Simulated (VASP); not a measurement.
## From VASP inputs to the unnamed code: LaAs (strained measured structure)

INCAR

```
LASPH = .TRUE.
ISMEAR = -1
IBRION = -1
PREC = Accurate
ISIF = 2
GGA = PE
LREAL = .FALSE.
ENCUT = 520
NELM = 120
LWAVE = .FALSE.
NSW = 0
LCHARG = .FALSE.
NBANDS = 15
EDIFF = 1E-7
SIGMA = 0.02
```

KPOINTS

```
KPOINTS created by Atomic Simulation Environment
0
Gamma
8 8 8
0 0 0
```

KPOINTS_OPT

```
special points
7
Reciprocal
0.0000000000 0.0000000000 0.0000000000 1
0.5000000000 0.0000000000 0.5000000000 1
0.6250000000 0.2500000000 0.6250000000 1
0.3750000000 0.3750000000 0.7500000000 1
0.5000000000 0.5000000000 0.5000000000 1
0.5000000000 0.2500000000 0.7500000000 1
0.5000000000 0.5000000000 0.0000000000 1
```

POSCAR

```
La As
 1.0000000000000000
     0.0000000000000000    3.1020285085000001    3.0734898462000002
     3.1020285085000001    0.0000000000000000    3.0734898462000002
     3.1020285085000001    3.1020285085000001    0.0000000000000000
 La  As
   1   1
Cartesian
  3.1020285084999997  3.1020285084999997  3.0734898462000002
  0.0000000000000000  0.0000000000000000  0.0000000000000000
```

VASP ran with the recommended PBE PAW datasets (16 valence electrons in the cell).

Problem. Translate these files to an unnamed-code input.

Solution. 

```yaml
crystal:
  lattice:
    - [0.0, 3.1020285085, 3.0734898462]
    - [3.1020285085, 0.0, 3.0734898462]
    - [3.1020285085, 3.1020285085, 0.0]
  atoms:
    - { symbol: La, position: [0.5, 0.5, 0.5] }
    - { symbol: As, position: [0.0, 0.0, 0.0] }
kpoints:
  mp_grid: { grid: [8, 8, 8] }
  band_path:
    path:
      - [0.0, 0.0, 0.0]
      - [0.5, 0.0, 0.5]
      - [0.625, 0.25, 0.625]
      - [0.375, 0.375, 0.75]
      - [0.5, 0.5, 0.5]
      - [0.5, 0.25, 0.75]
      - [0.5, 0.5, 0.0]
    npoints: 1
hamiltonian:
  xc: pbe
scf:
  occupations: { method: fermi_dirac, width: 0.02 }
  n_extra_bands: 4
output:
  forces: true
  stress: true
  eigenvalues: true
  write_density: true
  write_potential: true
  elf: true
  volumetric_format: npy
```

Other inputs would serve too.

|  | VASP | unnamed code |
| --- | --- | --- |
| gap between bands v and c | -0.22 eV (bands overlap: a metal) | -0.21 eV (bands overlap: a metal) |
| least direct gap | 0.08 eV | 0.08 eV |
| pressure | 0.3 GPa | 0.3 GPa |

Datasets and cutoffs are each program's own. VASP's cell holds 16 valence electrons and the unnamed code's 26. The unnamed code's stress includes a Pulay correction; VASP's doesn't.

The PBE single point behind this (2 atoms in its input) took 39 s (wall time) on one MPI rank of Intel Xeon Platinum 8488C. The command was `mpirun -np 1 vasp_std`. The host was shared with other jobs.
